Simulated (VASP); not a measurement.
# LuRu3C (Pm-3m) in VASP: further runs

The runs below take LuRu3C through single point, with PBEsol.

Everything below comes from runs of VASP 6.6.1. Logs are shortened: lines on timing, memory, paths and dates and some standing lists are left out, and cuts for length are marked.

## 1. The cell of the first run

Symmetry: Pm-3m, No. 221, cubic system. Conventional cell: a = 4.102 Å, b = 4.102 Å, c = 4.102 Å, α = 90.00°, β = 90.00°, γ = 90.00°. Within 3.8 Å of Lu (site symmetry m-3m) lie 12 Ru at 2.90 Å and 8 C at 3.55 Å. Ru (site symmetry 4/mmm) has 2 C at 2.05 Å within 2.7 Å. Within 2.7 Å of C (site symmetry m-3m) lie 6 Ru at 2.05 Å.

## 2. Single point, PBEsol

Contents of INCAR:

```
PREC = Accurate
ENCUT = 520
EDIFF = 1E-7
ISMEAR = -1
SIGMA = 0.5
LREAL = False
LASPH = True
NELM = 60
ALGO = Normal
ISIF = 2
LWAVE = False
LCHARG = True
GGA = PS
LELF = True
LVHAR = True
NBANDS = 44
```

Contents of KPOINTS:

```
regular mesh
0
Gamma
  5 5 5
```

Contents of POSCAR:

```
LuRu3C
1.0
    4.1024540000      0.0000000000      0.0000000000
    0.0000000000      4.1024540000      0.0000000000
    0.0000000000      0.0000000000      4.1024540000
Lu Ru C
1 3 1
Direct
    0.5000000000      0.5000000000      0.5000000000
    0.5000000000      0.0000000000      0.0000000000
    0.0000000000      0.5000000000      0.0000000000
    0.0000000000      0.0000000000      0.5000000000
    0.0000000000      0.0000000000      0.0000000000
```

Potentials or basis: VASP PAW PBE potentials, release 64 (Lu, Ru_pv, C).

Command:

```sh
$ cat potpaw_PBE.64/Lu/POTCAR potpaw_PBE.64/Ru_pv/POTCAR potpaw_PBE.64/C/POTCAR > POTCAR
$ mpirun -np 1 vasp_std > vasp.out
```

OUTCAR:

```text
PREC = Accurate
   ENCUT = 520
   EDIFF = 1E-7
   ISMEAR = -1
   LREAL = False
   LASPH = True
   NELM = 60
   ISIF = 2
   GGA = PS

 ion  position               nearest neighbor table
   1  0.500  0.500  0.500-   2 2.90   3 2.90   4 2.90   2 2.90   3 2.90   2 2.90   4 2.90   2 2.90
                             3 2.90   4 2.90   3 2.90   4 2.90
   2  0.500  0.000  0.000-   5 2.05   5 2.05   4 2.90   1 2.90   1 2.90   4 2.90   1 2.90   3 2.90
                             1 2.90   3 2.90   4 2.90   3 2.90   4 2.90   3 2.90
   3  0.000  0.500  0.000-   5 2.05   5 2.05   4 2.90   1 2.90   1 2.90   4 2.90   2 2.90   4 2.90
                             2 2.90   4 2.90   1 2.90   2 2.90   1 2.90   2 2.90
   4  0.000  0.000  0.500-   5 2.05   5 2.05   3 2.90   1 2.90   2 2.90   3 2.90   2 2.90   1 2.90
                             3 2.90   3 2.90   1 2.90   2 2.90   2 2.90   1 2.90
   5  0.000  0.000  0.000-   2 2.05   3 2.05   4 2.05   4 2.05   3 2.05   2 2.05

  LATTYP: Found a simple cubic cell.
 ALAT       =     4.1024540000

  Lattice vectors:

 A1 = (   4.1024540000,   0.0000000000,   0.0000000000)
 A2 = (   0.0000000000,   4.1024540000,   0.0000000000)
 A3 = (   0.0000000000,   0.0000000000,   4.1024540000)

Analysis of symmetry for initial positions (statically):
=====================================================================
 Subroutine PRICEL returns:
 Original cell was already a primitive cell.

 Routine SETGRP: Setting up the symmetry group for a
 simple cubic supercell.

 Subroutine GETGRP returns: Found 48 space group operations
 (whereof 48 operations were pure point group operations)
 out of a pool of 48 trial point group operations.

The static configuration has the point symmetry O_h .

Analysis of symmetry for dynamics (positions and initial velocities):
=====================================================================
 Subroutine PRICEL returns:
 Original cell was already a primitive cell.

 Routine SETGRP: Setting up the symmetry group for a
 simple cubic supercell.

 Subroutine GETGRP returns: Found 48 space group operations
 (whereof 48 operations were pure point group operations)
 out of a pool of 48 trial point group operations.

The dynamic configuration has the point symmetry O_h .

 Subroutine INISYM returns: Found 48 space group operations
 (whereof 48 operations are pure point group operations),
 and found     1 'primitive' translations

----------------------------------------------------------------------------------------

[... 84 lines left out ...]
   LREAL  =      F    real-space projection
   EDIFFG = 0.1E-05   stopping-criterion for IOM
   NSW    =      0    number of steps for IOM
   IBRION =     -1    ionic relax: 0-MD 1-quasi-New 2-CG
   NFREE  =      0    steps in history (QN), initial steepest desc. (CG)
   ISIF   =      2    stress and relaxation
   ISYM   =      2    0-nonsym 1-usesym 2-fastsym
   POTIM  = 0.5000    time-step for ionic-motion
   TEBEG  =    0.0;   TEEND  =   0.0 temperature during run
   PSTRESS=    0.0 pullay stress
   NELECT =      71.0000    total number of electrons
   NUPDOWN=      -1.0000    fix difference up-down
   EMIN   =  10.00;   EMAX   =-10.00  energy-range for DOS
   EFERMI =   0.00;   METHOD = LEGACY
   ISMEAR =    -1;   SIGMA  =   0.50  broadening in eV -4-tet -1-fermi 0-gaus
   EFERMI_NEDOS =   21; number of points for ismear=-14 and -15
   IALGO  =     38    algorithm
   IMIX   =      4    mixing-type and parameters
     AMIX     =   0.40;   BMIX     =  1.00
     AMIX_MAG =   1.60;   BMIX_MAG =  1.00
  volume/ion in A,a.u.               =      13.81        93.19
  Fermi-wavevector in a.u.,A,eV,Ry     =   1.652408  3.122598 37.150047  2.730451
  Thomas-Fermi vector in A             =   2.741022
   LORBIT       =      0    0 simple, 1 ext, 2 COOP (PROOUT), +10 PAW based schemes
   GGA     = PS    functional components
   LHFCALC =     F    Hartree Fock is set to
   AEXX    =    0.0000 exact exchange contribution
   IVDW    =     0    specifies the selected vdW correction
   LEPSILON=     F    determine dielectric tensor
   LRPA    =     F    only Hartree local field effects (RPA)
 non-spin polarized calculation
  energy-cutoff  :      520.00
  volume of cell :       69.04
 maximum number of plane-waves:      1876
 NGX is ok and might be reduce to    32
   NGX = 15   NGY = 15   NGZ = 15

 number of electron      71.0000042 magnetization

 Free energy of the ion-electron system (eV)
  ---------------------------------------------------
  ext. energy  EPLUGINS =         0.00000000
  ---------------------------------------------------
  free energy    TOTEN  =       -47.78694939 eV

  energy without entropy =      -44.86938977  energy(sigma->0) =      -46.32816958

 E-fermi :   9.0726     XC(G=0): -13.5038

 val. band max:        8.9159433952   @ k =   0.4000   0.0000   0.0000
 cond. band min:       9.2007864788   @ k =   0.4000   0.4000   0.4000
 fundamental gap:      0.2848430835
 Fermi energy:         9.0725524803

 k-point     1 :       0.0000    0.0000    0.0000
  band No.  band energies     occupation
      1     -46.0586      2.00000
      2     -33.9338      2.00000
      3     -33.9338      2.00000
      4     -33.9338      2.00000
      5     -33.3569      2.00000
      6     -33.3569      2.00000
[... 459 lines left out ...]
     43      15.5492      0.00000
     44      15.5492      0.00000

------------------------ aborting loop because EDIFF is reached ----------------------------------------

  FORCE on cell =-STRESS in cart. coord.  units (eV):
  Direction    XX          YY          ZZ          XY          YZ          ZX
  --------------------------------------------------------------------------------------
  -------------------------------------------------------------------------------------
  Total        0.5503216      0.5503216      0.5503216     -0.0000000     -0.0000000      0.0000000
  in kB       12.7701506     12.7701506     12.7701506     -0.0000000     -0.0000000      0.0000000
  external PRESSURE =      12.7701506 kB  Pullay stress =       0.0000000 kB

 VOLUME and BASIS-vectors are now :
 -----------------------------------------------------------------------------
  energy-cutoff  :      520.00
  volume of cell :       69.04
      direct lattice vectors                 reciprocal lattice vectors
     4.102454000  0.000000000  0.000000000     0.243756542  0.000000000  0.000000000
     0.000000000  4.102454000  0.000000000     0.000000000  0.243756542  0.000000000
     0.000000000  0.000000000  4.102454000     0.000000000  0.000000000  0.243756542

 POSITION                                       TOTAL-FORCE (eV/Angst)
 -----------------------------------------------------------------------------------
      2.05123      2.05123      2.05123         0.000000      0.000000      0.000000
      2.05123      0.00000      0.00000         0.000000      0.000000      0.000000
      0.00000      2.05123      0.00000         0.000000      0.000000      0.000000
      0.00000      0.00000      2.05123         0.000000      0.000000      0.000000
      0.00000      0.00000      0.00000         0.000000      0.000000      0.000000
 -----------------------------------------------------------------------------------
    total drift:                                0.000000      0.000000     -0.000000

  FREE ENERGIE OF THE ION-ELECTRON SYSTEM (eV)
  ---------------------------------------------------
  free  energy   TOTEN  =       -47.7869493857 eV

  energy  without entropy=      -44.8693897653  energy(sigma->0) =      -46.32816958
```

stdout:

```text
POSCAR found type information on POSCAR LuRuC
 POSCAR found :  3 types and       5 ions
 scaLAPACK will be used
 -----------------------------------------------------------------------------
|                                                                             |
|                                                                             |
|     You enforced a specific xc type in the INCAR file but a different       |
|     I HOPE YOU KNOW WHAT YOU ARE DOING!                                     |
|                                                                             |
 -----------------------------------------------------------------------------

 LDA part: xc-table for (Slater+PW92), standard interpolation
 POSCAR, INCAR and KPOINTS ok, starting setup
 FFT: planning ... GRIDC
 FFT: planning ... GRID_SOFT
 FFT: planning ... GRID
 WAVECAR not read
 entering main loop
```

Wall time 35 s (1 thread of Intel Xeon Platinum 8259CL at 2.50GHz (Skylake/Cascade Lake), shared host); peak memory 0.19 GiB.

What came out:

```
Free energy            : -47.7869 eV
Pressure               : 1.3 GPa
Band gap on the k mesh : zero (an odd number of electrons rules out a gap without spin polarisation)
```

Levels at points of the mesh, in eV from the Fermi level:
| k point | band 33 | band 34 | band 35 | band 36 | band 37 | band 38 | band 39 | band 40 |
| --- | --- | --- | --- | --- | --- | --- | --- | --- |
| (0.00, 0.00, 0.00) | -1.61 | -0.80 | -0.80 | 1.01 | 1.11 | 1.11 | 1.11 | 4.61 |

Caveat: so wide a smearing shifts energies and pressures; the PAW data sets were made with another functional, which shifts forces and pressure a little; spin-orbit coupling is left out, which moves the levels of the heavy elements.

(Part 1 of 3 ends here.)
